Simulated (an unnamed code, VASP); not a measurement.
# Na7LiNb8O24 (Li0.12Na0.88NbO3, orthorhombic perovskite): VASP beside the unnamed code, part 2 of 2

Aim: how closely do two programs agree when they are given the same cell, functional and k mesh? The cell is invented: As first built, before any earlier steps moved the atoms or strained the cell (in the runner's words): 1x1x1 conventional cells of the NaNbO3 type (40 atoms: 1 Li, 24 O, 7 Na, 8 Nb); Na/Li share their sites, one random draw; start lattice of NaNbO3; atoms moved at random by 0.02 A. It may not be a known or stable phase. The structure shown is the end of the unnamed-code relaxation below.

VASP 6.6.1 and the unnamed code.

So far: The structure; the unnamed code: relaxation, PBE.

### 3. VASP: single point, PBE

Level of this step: VASP Kohn-Sham DFT of a periodic cell, PBE, VASP PAW PBE potentials, recommended; plane waves and PAW (Li_sv, O, Na_pv, Nb_sv); invented cell (VASP).

The same cell, functional and mesh now go to VASP, with its own data sets.

Lines of VASP's logs that name or quote its potential files are left out.

INCAR

```
SYSTEM = Na7LiNb8O24
ALGO = Normal
EDIFF = 1E-7
ENCUT = 520
GGA = PE
ISIF = 2
ISMEAR = 0
LASPH = .True.
LCHARG = .True.
LELF = .True.
LREAL = Auto
LVHAR = .True.
LWAVE = .False.
NBANDS = 176
NELM = 60
PREC = Accurate
SIGMA = 0.01
```

POSCAR

```
Na7LiNb8O24
1.0
    5.5236580000      0.0289860000      0.0119610000
    0.0293020000      5.6066880000      0.0079340000
    0.0337160000      0.0221230000     15.7908720000
Li O Na Nb
1 24 7 8
Direct
    0.6720500000      0.1550600000     -0.0322900000
    0.3342500000      0.2421500000      1.0018900000
    0.6886900000      0.7539800000      0.5036800000
    0.6885900000      0.7821600000      0.0015500000
    0.3151700000      0.2483800000      0.5032200000
    0.1873800000      0.2396200000      0.2520900000
    0.1862800000      0.2737800000      0.7538700000
    0.8196900000      0.7263400000      0.2526100000
    0.8140500000      0.7724000000      0.7543800000
    0.5372600000      0.0242600000      0.1483900000
    0.5468900000      0.4651500000      0.8638300000
    0.4682300000      0.5240900000      0.3622400000
    0.4662700000      0.9763500000      0.6461300000
    0.4592700000      0.9735800000      0.8632900000
    0.4740800000      0.5267200000      0.1422500000
    0.5385100000      0.4750900000      0.6447700000
    0.5333900000      0.0223400000      0.3609700000
    0.9759700000      0.4671300000      0.1086800000
    0.9508200000      0.0555000000      0.8952900000
    0.0344800000      0.9618400000      0.3929600000
    0.0424800000      0.5486200000      0.6132500000
    0.0490900000      0.5520900000      0.8946500000
    0.0428400000      0.9610800000      0.1143500000
    0.9628700000      0.0477700000      0.6132200000
    0.9675300000      0.4611500000      0.3958900000
    0.2553900000      0.7612600000      0.9991800000
    0.7465600000      0.2306900000      0.4944500000
    0.2560400000      0.7345500000      0.4944200000
    0.2653600000      0.7898000000      0.2446500000
    0.2567900000      0.7144800000      0.7456900000
    0.7460400000      0.2890200000      0.2432800000
    0.7348400000      0.2063200000      0.7459200000
    0.2559000000      0.2761600000      0.1187400000
    0.2295200000      0.2322600000      0.8712000000
    0.7644600000      0.7658500000      0.3697300000
    0.7488600000      0.7290900000      0.6210200000
    0.7563700000      0.7220100000      0.8711100000
    0.7579400000      0.7770800000      0.1199400000
    0.2461000000      0.2303700000      0.6201300000
    0.2473800000      0.2686500000      0.3689600000
```

KPOINTS

```
k-points
0
Gamma
  3 3 1
  0 0 0
```

PAW data sets: Li_sv, O, Na_pv and Nb_sv (PBE family, release 64).

On the command line:

```bash
$ mpirun -np 1 vasp_std > vasp.out
```

Numbers of over 12 decimals in the logs are rounded to 6 here.

Log:

```text
[banner, memory and clock lines left out]
POSCAR found type information on POSCAR LiO NaNb
[...]
LDA part: xc-table for (Slater+PW92), standard interpolation
 POSCAR, INCAR and KPOINTS ok, starting setup
[...]
entering main loop
N       E                     dE             d eps       ncg     rms          rms(c)
DAV:   1     0.468314228183E+04    0.46831E+04   -0.15074E+05  1776   0.194E+03
DAV:   2     0.454496734536E+03   -0.42286E+04   -0.41062E+04  1864   0.691E+02
DAV:   3    -0.313340790213E+03   -0.76784E+03   -0.73193E+03  2256   0.261E+02
DAV:   4    -0.378919857238E+03   -0.65579E+02   -0.64971E+02  2616   0.810E+01
[...]
DAV:  16    -0.313308854099E+03   -0.13262E-05   -0.34821E-06  2640   0.623E-03    0.224E-03
DAV:  17    -0.313308854564E+03   -0.46538E-06   -0.49619E-07  1784   0.245E-03    0.128E-03
DAV:  18    -0.313308854624E+03   -0.60048E-07   -0.11698E-07  1208   0.134E-03
   1 F= -.31330885E+03 E0= -.31330885E+03  d E =-.315203E-76
```

OUTCAR, selected parts (step 3):

```text
 POSITION                                       TOTAL-FORCE (eV/Angst)
 -----------------------------------------------------------------------------------
      3.74935      0.91026     15.29025         0.003677      0.002288      0.008460
      1.85344      1.36739      0.03576        -0.010097     -0.001644     -0.002270
      3.84316      4.25844      7.96777         0.010430     -0.000402     -0.006195
      3.82651      4.40532      0.03892         0.007507      0.003616     -0.015467
      1.76514      1.41286      7.95202        -0.014550     -0.000752     -0.008211
      1.05054      1.35448      3.98486         0.004202      0.006853     -0.013023
      1.06239      1.55708     11.90866         0.006533     -0.004776     -0.007842
      4.55749      4.10171      4.00450        -0.006510      0.004831     -0.005442
      4.54460      4.37089     11.92818        -0.012457     -0.012431      0.005717
      2.97335      0.15487      2.34983        -0.005715      0.008828     -0.006438
      3.06359      2.64291     13.65086        -0.009003     -0.011675      0.007983
      2.61391      2.96000      5.72984         0.007802      0.003140      0.001849
      2.62591      5.50190     10.21628         0.008643     -0.003292     -0.007071
      2.59448      5.49097     13.64532         0.013401     -0.006901      0.008180
[...]
-----------------------------------------------------------------------------------
    total drift:                               -0.001061     -0.000460     -0.001089

  FREE ENERGIE OF THE ION-ELECTRON SYSTEM (eV)
  ---------------------------------------------------
  free  energy   TOTEN  =      -313.3088546241 eV

  energy  without entropy=     -313.3088546241  energy(sigma->0) =     -313.30885462
```

The run ends at a pressure of -0.20 GPa, with forces up to 0.026 eV/Å.

### 4. Differences

Known differences besides the potentials themselves: fixed occupations in the unnamed code, narrow Gaussian smearing in VASP; the data sets hold 314 valence electrons in the unnamed code (on its default PAW (the set named soft_2) files) and 300 in VASP; the cutoff is 420 eV in the unnamed code and 520 eV in VASP (PREC = Accurate, projectors in real space); the unnamed code's pressure holds a Pulay correction, VASP's none. Total energies have different zeros and are not compared.

Compared:

```
              quantity  unnamed  VASP  difference
        pressure (GPa)    0.06  -0.20       +0.26
gap on the k mesh (eV)   2.582  2.567      +0.015
```

The largest component of a force difference here is 20 meV/Å. A gap on the mesh is an upper bound, since the band edges may lie between its points.

### 5. Outcome

| Item | Value |
| --- | --- |
| difference in gap on the k mesh (single point, PBE) | 0.015 eV |
| r.m.s. force difference (single point, PBE) | 8.0 meV/Å |

What this shows: The r.m.s. force difference is 8.0 meV/Å (single point, PBE), within the 12 meV/Å picked in this series as the mark of a large difference. The data sets hold unlike numbers of valence electrons (314 in the unnamed code and 300 in VASP), so part of the differences may come from the potentials. How closely two codes agree says nothing of how well the functional describes the real material.

[Lines on the potential files, build, host, timing and source positions are cut from VASP's logs without a mark.]

[Logs are printed without paths, hosts, clocks, repeated set-up lines and the standing remarks that a program may print on its own settings, such as how far it seeks lower states.]

[Hosts, paths, dates, database ids (printed as entryN), source tags and the programs' standing remarks are cut or masked in the printed files.]

[VASP runs that did not converge can be left out without a line of their own.]
